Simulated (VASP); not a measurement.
# Ca3As (Pm-3m) in VASP: further runs

Runs on Ca3As. Level: PBE. Tasks: relaxation of cell and atoms.

Everything below comes from runs of VASP 6.6.1. Logs are shortened: lines on timing, memory, paths and dates and some standing lists are left out, and cuts for length are marked.

## 1. The cell of the first run

It takes space group Pm-3m (No. 221, cubic). Conventional cell: a = 4.628 Å, b = 4.628 Å, c = 4.628 Å, α = 90.00°, β = 90.00°, γ = 90.00°. Within 4.3 Å of Ca (site symmetry 4/mmm) lie 8 Ca at 3.27 Å and 4 As at 3.27 Å. As (site symmetry m-3m) has 12 Ca at 3.27 Å within 4.3 Å.

The cell was generated, and may not be a known phase.

## 2. Relaxation of cell and atoms, PBE

INCAR reads:

```
PREC = Accurate
ENCUT = 500
EDIFF = 1E-7
ISMEAR = 0
SIGMA = 0.2
LREAL = False
LASPH = True
NELM = 120
ALGO = Normal
ISIF = 3
LWAVE = False
LCHARG = False
GGA = PE
IBRION = 2
NSW = 36
EDIFFG = -0.08
GGA_COMPAT = False
NELMIN = 4
```

KPOINTS reads:

```
Automatic mesh
0
Gamma
  4 4 4
```

POSCAR reads:

```
Ca3As
1.0
    4.6277058100      0.0000000000      0.0000000000
    0.0000000000      4.6277058100      0.0000000000
    0.0000000000      0.0000000000      4.6277058100
Ca As
3 1
Direct
    0.0000000000      0.5000000000      0.5000000000
    0.5000000000      0.5000000000      0.0000000000
    0.5000000000      0.0000000000      0.5000000000
    0.0000000000      0.0000000000      0.0000000000
```

Potentials or basis: VASP PAW PBE potentials, release 64 (Ca_sv, As).

The run is started by

```sh
$ cat potpaw_PBE.64/Ca_sv/POTCAR potpaw_PBE.64/As/POTCAR > POTCAR
$ mpirun -np 1 vasp_std > vasp.out
```

OUTCAR:

```text
PREC = Accurate
   ENCUT = 500
   EDIFF = 1E-7
   ISMEAR = 0
   LREAL = False
   LASPH = True
   NELM = 120
   ISIF = 3
   GGA = PE
   IBRION = 2
   NSW = 36
   EDIFFG = -0.08
   NELMIN = 4

 ion  position               nearest neighbor table
   1  0.000  0.500  0.500-
   2  0.500  0.500  0.000-
   3  0.500  0.000  0.500-
   4  0.000  0.000  0.000-

  LATTYP: Found a simple cubic cell.
 ALAT       =     4.6277058100

  Lattice vectors:

 A1 = (   4.6277058100,   0.0000000000,   0.0000000000)
 A2 = (   0.0000000000,   4.6277058100,   0.0000000000)
 A3 = (   0.0000000000,   0.0000000000,   4.6277058100)

Analysis of symmetry for initial positions (statically):
=====================================================================
 Subroutine PRICEL returns:
 Original cell was already a primitive cell.

 Routine SETGRP: Setting up the symmetry group for a
 simple cubic supercell.

 Subroutine GETGRP returns: Found 48 space group operations
 (whereof 48 operations were pure point group operations)
 out of a pool of 48 trial point group operations.

The static configuration has the point symmetry O_h .

Analysis of symmetry for dynamics (positions and initial velocities):
=====================================================================
 Subroutine PRICEL returns:
 Original cell was already a primitive cell.

 Routine SETGRP: Setting up the symmetry group for a
 simple cubic supercell.

 Subroutine GETGRP returns: Found 48 space group operations
 (whereof 48 operations were pure point group operations)
 out of a pool of 48 trial point group operations.

The dynamic configuration has the point symmetry O_h .

 Subroutine INISYM returns: Found 48 space group operations
 (whereof 48 operations are pure point group operations),
 and found     1 'primitive' translations

----------------------------------------------------------------------------------------

                                     Primitive cell

  volume of cell :      99.1054

  direct lattice vectors                    reciprocal lattice vectors
     4.627705810  0.000000000  0.000000000     0.216089795  0.000000000  0.000000000
     0.000000000  4.627705810  0.000000000     0.000000000  0.216089795  0.000000000
     0.000000000  0.000000000  4.627705810     0.000000000  0.000000000  0.216089795

  length of vectors
     4.627705810  4.627705810  4.627705810     0.216089795  0.216089795  0.216089795

  position of ions in fractional coordinates (direct lattice)
     0.000000000  0.500000000  0.500000000
     0.500000000  0.500000000  0.000000000
     0.500000000  0.000000000  0.500000000
     0.000000000  0.000000000  0.000000000

  ion indices of the primitive-cell ions
   primitive index   ion index
                 1           1
                 2           2
                 3           3
                 4           4

----------------------------------------------------------------------------------------

 KPOINTS: Automatic mesh

Automatic generation of k-mesh.
 Grid dimensions read from file:
 generate k-points for:    4    4    4

 Generating k-lattice:

  Cartesian coordinates                     Fractional coordinates (reciprocal lattice)
     0.054022449  0.000000000  0.000000000     0.250000000  0.000000000  0.000000000
     0.000000000  0.054022449  0.000000000     0.000000000  0.250000000  0.000000000
     0.000000000  0.000000000  0.054022449     0.000000000  0.000000000  0.250000000

  Length of vectors
     0.054022449  0.054022449  0.054022449

  Shift w.r.t. Gamma in fractional coordinates (k-lattice)
     0.000000000  0.000000000  0.000000000

 Subroutine IBZKPT returns following result:
 ===========================================

 Found     10 irreducible k-points:

 Following reciprocal coordinates:
            Coordinates               Weight
  0.000000  0.000000  0.000000      1.000000
  0.250000  0.000000  0.000000      6.000000
  0.500000  0.000000  0.000000      3.000000
  0.250000  0.250000  0.000000     12.000000
  0.500000  0.250000  0.000000     12.000000
  0.500000  0.500000  0.000000      3.000000
  0.250000  0.250000  0.250000      8.000000
  0.500000  0.250000  0.250000     12.000000
  0.500000  0.500000  0.250000      6.000000
  0.500000  0.500000  0.500000      1.000000
   k-points           NKPTS =     10   k-points in BZ     NKDIM =     10   number of bands    NBANDS=     21
   number of dos      NEDOS =    301   number of ions     NIONS =      4
   total plane-waves  NPLWV =  46656
   dimension x,y,z NGX =    36 NGY =   36 NGZ =   36
   dimension x,y,z NGXF=    72 NGYF=   72 NGZF=   72
   ions per type =               3   1
   NGX,Y,Z   is equivalent  to a cutoff of  12.93, 12.93, 12.93 a.u.
   NGXF,Y,Z  is equivalent  to a cutoff of  25.87, 25.87, 25.87 a.u.
 SYSTEM =  unknown system
   PREC   = accura    normal or accurate (medium, high low for compatibility)
   ISTART =      0    job   : 0-new  1-cont  2-samecut
   ICHARG =      2    charge: 1-file 2-atom 10-const
   ISPIN  =      1    spin polarized calculation?
   LNONCOLLINEAR =      F non collinear calculations
   LSORBIT =      F    spin-orbit coupling
   LASPH  =      T    aspherical Exc in radial PAW
   ENCUT  =  500.0 eV  36.75 Ry    6.06 a.u.   8.44  8.44  8.44*2*pi/ulx,y,z
   NELM   =    120;   NELMIN=  4; NELMDL= -5     # of ELM steps
   EDIFF  = 0.1E-06   stopping-criterion for ELM
   LREAL  =      F    real-space projection
   EDIFFG = -.8E-01   stopping-criterion for IOM
   NSW    =     36    number of steps for IOM
   IBRION =      2    ionic relax: 0-MD 1-quasi-New 2-CG
   NFREE  =      1    steps in history (QN), initial steepest desc. (CG)
   ISIF   =      3    stress and relaxation
   ISYM   =      2    0-nonsym 1-usesym 2-fastsym
   POTIM  = 0.5000    time-step for ionic-motion
   TEBEG  =    0.0;   TEEND  =   0.0 temperature during run
   PSTRESS=    0.0 pullay stress
   NELECT =      35.0000    total number of electrons
   NUPDOWN=      -1.0000    fix difference up-down
   EMIN   =  10.00;   EMAX   =-10.00  energy-range for DOS
   EFERMI =   0.00;   METHOD = LEGACY
   ISMEAR =     0;   SIGMA  =   0.20  broadening in eV -4-tet -1-fermi 0-gaus
   EFERMI_NEDOS =   21; number of points for ismear=-14 and -15
   IALGO  =     38    algorithm
   IMIX   =      4    mixing-type and parameters
     AMIX     =   0.40;   BMIX     =  1.00
     AMIX_MAG =   1.60;   BMIX_MAG =  1.00
  volume/ion in A,a.u.               =      24.78       167.20
  Fermi-wavevector in a.u.,A,eV,Ry     =   1.157173  2.186741 18.218885  1.339050
  Thomas-Fermi vector in A             =   2.293787
   LORBIT       =      0    0 simple, 1 ext, 2 COOP (PROOUT), +10 PAW based schemes
   GGA     = PE    functional components
   LHFCALC =     F    Hartree Fock is set to
   AEXX    =    0.0000 exact exchange contribution
   IVDW    =     0    specifies the selected vdW correction
   LEPSILON=     F    determine dielectric tensor
   LRPA    =     F    only Hartree local field effects (RPA)
 conjugate gradient relaxation of ions
 non-spin polarized calculation
 Gauss-broadening in eV      SIGMA  =   0.20
  energy-cutoff  :      500.00
  volume of cell :       99.11
 maximum number of plane-waves:      2542
 NGX is ok and might be reduce to    36
   NGX = 17   NGY = 17   NGZ = 17

--------------------------------------- Ionic step        1  -------------------------------------------

 number of electron      35.0000009 magnetization

 Free energy of the ion-electron system (eV)
  ---------------------------------------------------
  ext. energy  EPLUGINS =         0.00000000
  ---------------------------------------------------
  free energy    TOTEN  =       -11.98609829 eV

  energy without entropy =      -11.92944634  energy(sigma->0) =      -11.95777232

 E-fermi :   5.0117     XC(G=0):  -9.5263

 val. band max:        4.9934765323   @ k =   0.5000   0.2500   0.2500
 cond. band min:       5.0801771792   @ k =   0.2500   0.2500   0.0000
 fundamental gap:      0.0867006469
 Fermi energy:         5.0116640296

 k-point     1 :       0.0000    0.0000    0.0000
  band No.  band energies     occupation
      1     -36.7125      2.00000
      2     -36.5804      2.00000
      3     -36.5804      2.00000
      4     -17.9799      2.00000
      5     -17.9799      2.00000
      6     -17.9799      2.00000
[... 13 lines left out ...]
     20       5.1623      0.28677
     21       5.1623      0.28677
[... 274 lines left out ...]
 POSITION                                       TOTAL-FORCE (eV/Angst)
 -----------------------------------------------------------------------------------
      0.00000      2.40988      2.40988         0.000000      0.000000      0.000000
      2.40988      2.40988     -0.00000        -0.000000     -0.000000      0.000000
      2.40988      0.00000      2.40988        -0.000000      0.000000      0.000000
      0.00000      0.00000      0.00000        -0.000000     -0.000000      0.000000
 -----------------------------------------------------------------------------------
    total drift:                                0.000000      0.000000      0.000000

  FREE ENERGIE OF THE ION-ELECTRON SYSTEM (eV)
  ---------------------------------------------------
  free  energy   TOTEN  =       -12.2225506452 eV

  energy  without entropy=      -12.1626298726  energy(sigma->0) =      -12.19259026

--------------------------------------- Ionic step        3  -------------------------------------------

 number of electron      35.0000013 magnetization

 Free energy of the ion-electron system (eV)
  ---------------------------------------------------
  ext. energy  EPLUGINS =         0.00000000
  ---------------------------------------------------
  free energy    TOTEN  =       -12.23197996 eV

  energy without entropy =      -12.16991785  energy(sigma->0) =      -12.20094891

 E-fermi :   3.9836     XC(G=0):  -8.9130

 val. band max:        3.9451965582   @ k =   0.5000   0.0000   0.0000
 cond. band min:       4.0955711108   @ k =   0.5000   0.5000   0.5000
 fundamental gap:      0.1503745526
 Fermi energy:         3.9835676341

 k-point     1 :       0.0000    0.0000    0.0000
  band No.  band energies     occupation
      1     -37.9959      2.00000
      2     -37.9269      2.00000
      3     -37.9269      2.00000
      4     -19.1530      2.00000
      5     -19.1530      2.00000
      6     -19.1530      2.00000
[... 13 lines left out ...]
     20       4.3419      0.01128
     21       4.3419      0.01128
[... 236 lines left out ...]
 POSITION                                       TOTAL-FORCE (eV/Angst)
 -----------------------------------------------------------------------------------
      0.00000      2.43982      2.43982         0.000000     -0.000000      0.000000
      2.43982      2.43982     -0.00000        -0.000000     -0.000000      0.000000
      2.43982      0.00000      2.43982        -0.000000      0.000000      0.000000
      0.00000      0.00000      0.00000        -0.000000     -0.000000      0.000000
 -----------------------------------------------------------------------------------
    total drift:                                0.000000      0.000000      0.000000

  FREE ENERGIE OF THE ION-ELECTRON SYSTEM (eV)
  ---------------------------------------------------
  free  energy   TOTEN  =       -12.2319799589 eV

  energy  without entropy=      -12.1699178530  energy(sigma->0) =      -12.20094891

 reached required accuracy - stopping structural energy minimisation
```

It took 1.9 min on 1 thread of Intel Xeon 8481C, shared host; peak memory 0.21 GiB.

What came out:

| Item | Value |
| --- | --- |
| Free energy | -12.2320 eV |
| Relaxed volume | 29.05 Å³/atom |
| Relaxed cell | a = 4.880 Å, b = 4.880 Å, c = 4.880 Å, α = 90.00°, β = 90.00°, γ = 90.00° |
| Space group after relaxing (to 0.1 Å) | Pm-3m (No. 221) |
| Energy gained by relaxing | 61.5 meV/atom |
| Ionic steps | 3 |
| Pressure after relaxing | -0.1 GPa |
| Band gap on the k mesh | zero (an odd number of electrons rules out a gap without spin polarisation) |

Step by step:
```
step  energy change (eV)  largest force (eV/Å)  pressure (GPa)  volume (Å³)
   1              0.0000                0.0000            5.56        99.11
   2             -0.2365                0.0000            0.85       111.96
   3             -0.2459                0.0000           -0.11       116.19
```

Final structure:
```xyz
4
Lattice="4.8796 0.0000 0.0000 0.0000 4.8796 0.0000 0.0000 0.0000 4.8796" Properties=species:S:1:pos:R:3 pbc="T T T"
Ca    0.0000    2.4398    2.4398
Ca    2.4398    2.4398    0.0000
Ca    2.4398    0.0000    2.4398
As    0.0000    0.0000    0.0000
```

Levels at points of the mesh, in eV from the Fermi level:
```csv
k point,band 16,band 17,band 18,band 19,band 20,band 21
"(0.00, 0.00, 0.00)",-1.95,-1.95,-0.48,-0.48,0.36,0.36
"(0.50, 0.00, 0.00)",-2.26,-1.23,-0.04,0.56,0.86,1.20
"(0.50, 0.50, 0.00)",-2.36,-1.45,0.75,0.87,0.87,1.54
"(0.50, 0.50, 0.50)",-2.86,-1.04,-1.04,-1.04,0.11,1.80
```

Caveat: the volume moved by over 15 % at a fixed basis, so the end points are rough; the highest band is partly filled, so the run has too few bands.

## 3. Relaxation of cell and atoms, PBE

This run uses another cell than the first one, of 27.58 Å³/atom.

INCAR reads:

```
SYSTEM = Ca3As
  ALGO = Normal
  EDIFF = 1E-7
  EDIFFG = -0.08
  ENCUT = 500
  GGA = PE
  GGA_COMPAT = .False.
  IBRION = 2
  ISIF = 3
  ISMEAR = 0
  LASPH = .True.
  LCHARG = .False.
  LREAL = .False.
  LWAVE = .False.
  NELM = 120
  NELMIN = 4
  NSW = 36
  PREC = Accurate
  SIGMA = 0.2
```

KPOINTS reads:

```
k-points
0
Gamma
  4 4 4
  0 0 0
```

POSCAR reads:

```
Ca3As
1.0
    4.7962171300      0.0000000000      0.0000000000
    0.0000000000      4.7962171300      0.0000000000
    0.0000000000      0.0000000000      4.7962171300
Ca As
3 1
Direct
    0.0000000000      0.5000000000      0.5000000000
    0.5000000000      0.0000000000      0.5000000000
    0.5000000000      0.5000000000      0.0000000000
    0.5000000000      0.5000000000      0.5000000000
```

Potentials or basis: VASP PAW PBE potentials, release 64 (Ca_sv, As).

The run is started by

```sh
$ cat potpaw_PBE.64/Ca_sv/POTCAR potpaw_PBE.64/As/POTCAR > POTCAR
$ mpirun -np 1 vasp_std > vasp.out
```

Wall time 3.8 min (1 thread of Intel Xeon 8481C, shared host); peak memory 0.22 GiB.

Results (log left out):

| Quantity | Value |
| --- | --- |
| Free energy | -12.0665 eV |
| Relaxed volume | 47.14 Å³/atom |
| Relaxed cell | a = 5.734 Å, b = 5.734 Å, c = 5.734 Å, α = 90.00°, β = 90.00°, γ = 90.00° |
| Space group after relaxing (to 0.1 Å) | Pm-3m (No. 221) |
| Energy gained by relaxing | 1281.0 meV/atom |
| Ionic steps | 4 |
| Pressure after relaxing | -0.1 GPa |
| Band gap on the k mesh | zero (an odd number of electrons rules out a gap without spin polarisation) |

The path:
```
step  energy change (eV)  largest force (eV/Å)  pressure (GPa)  volume (Å³)
   1              0.0000                0.0000           32.56       110.33
   2             -4.7221                0.0000           -2.84       226.23
   3             -5.1174                0.0000            0.53       183.26
   4             -5.1238                0.0000           -0.12       188.55
```

Final structure:
```
Ca As
1.0
     5.73420    0.00000    0.00000
     0.00000    5.73420    0.00000
     0.00000    0.00000    5.73420
Ca As
3 1
Direct
  0.00000 0.50000 0.50000
  0.50000 0.00000 0.50000
  0.50000 0.50000 0.00000
  0.50000 0.50000 0.50000
```

Levels at points of the mesh, in eV from the Fermi level:
| k point | band 13 | band 14 | band 15 | band 16 | band 17 | band 18 | band 19 | band 20 | band 21 |
| --- | --- | --- | --- | --- | --- | --- | --- | --- | --- |
| (0.00, 0.00, 0.00) | -11.02 | -2.36 | -2.36 | -2.36 | -2.26 | 0.19 | 0.19 | 0.50 | 0.50 |
| (0.50, 0.00, 0.00) | -10.85 | -3.67 | -2.48 | -2.48 | -1.07 | -0.57 | 0.65 | 0.65 | 0.67 |
| (0.50, 0.50, 0.00) | -10.67 | -3.65 | -3.65 | -2.61 | -0.52 | 0.14 | 0.14 | 1.01 | 1.09 |
| (0.50, 0.50, 0.50) | -10.48 | -3.67 | -3.67 | -3.67 | 0.07 | 0.26 | 0.26 | 0.26 | 1.31 |

Caveat: the volume moved by over 15 % at a fixed basis, so the end points are rough; the highest band is partly filled, so the run has too few bands.

The gap in the log of VASP goes by the Fermi energy; the results here count the filled bands.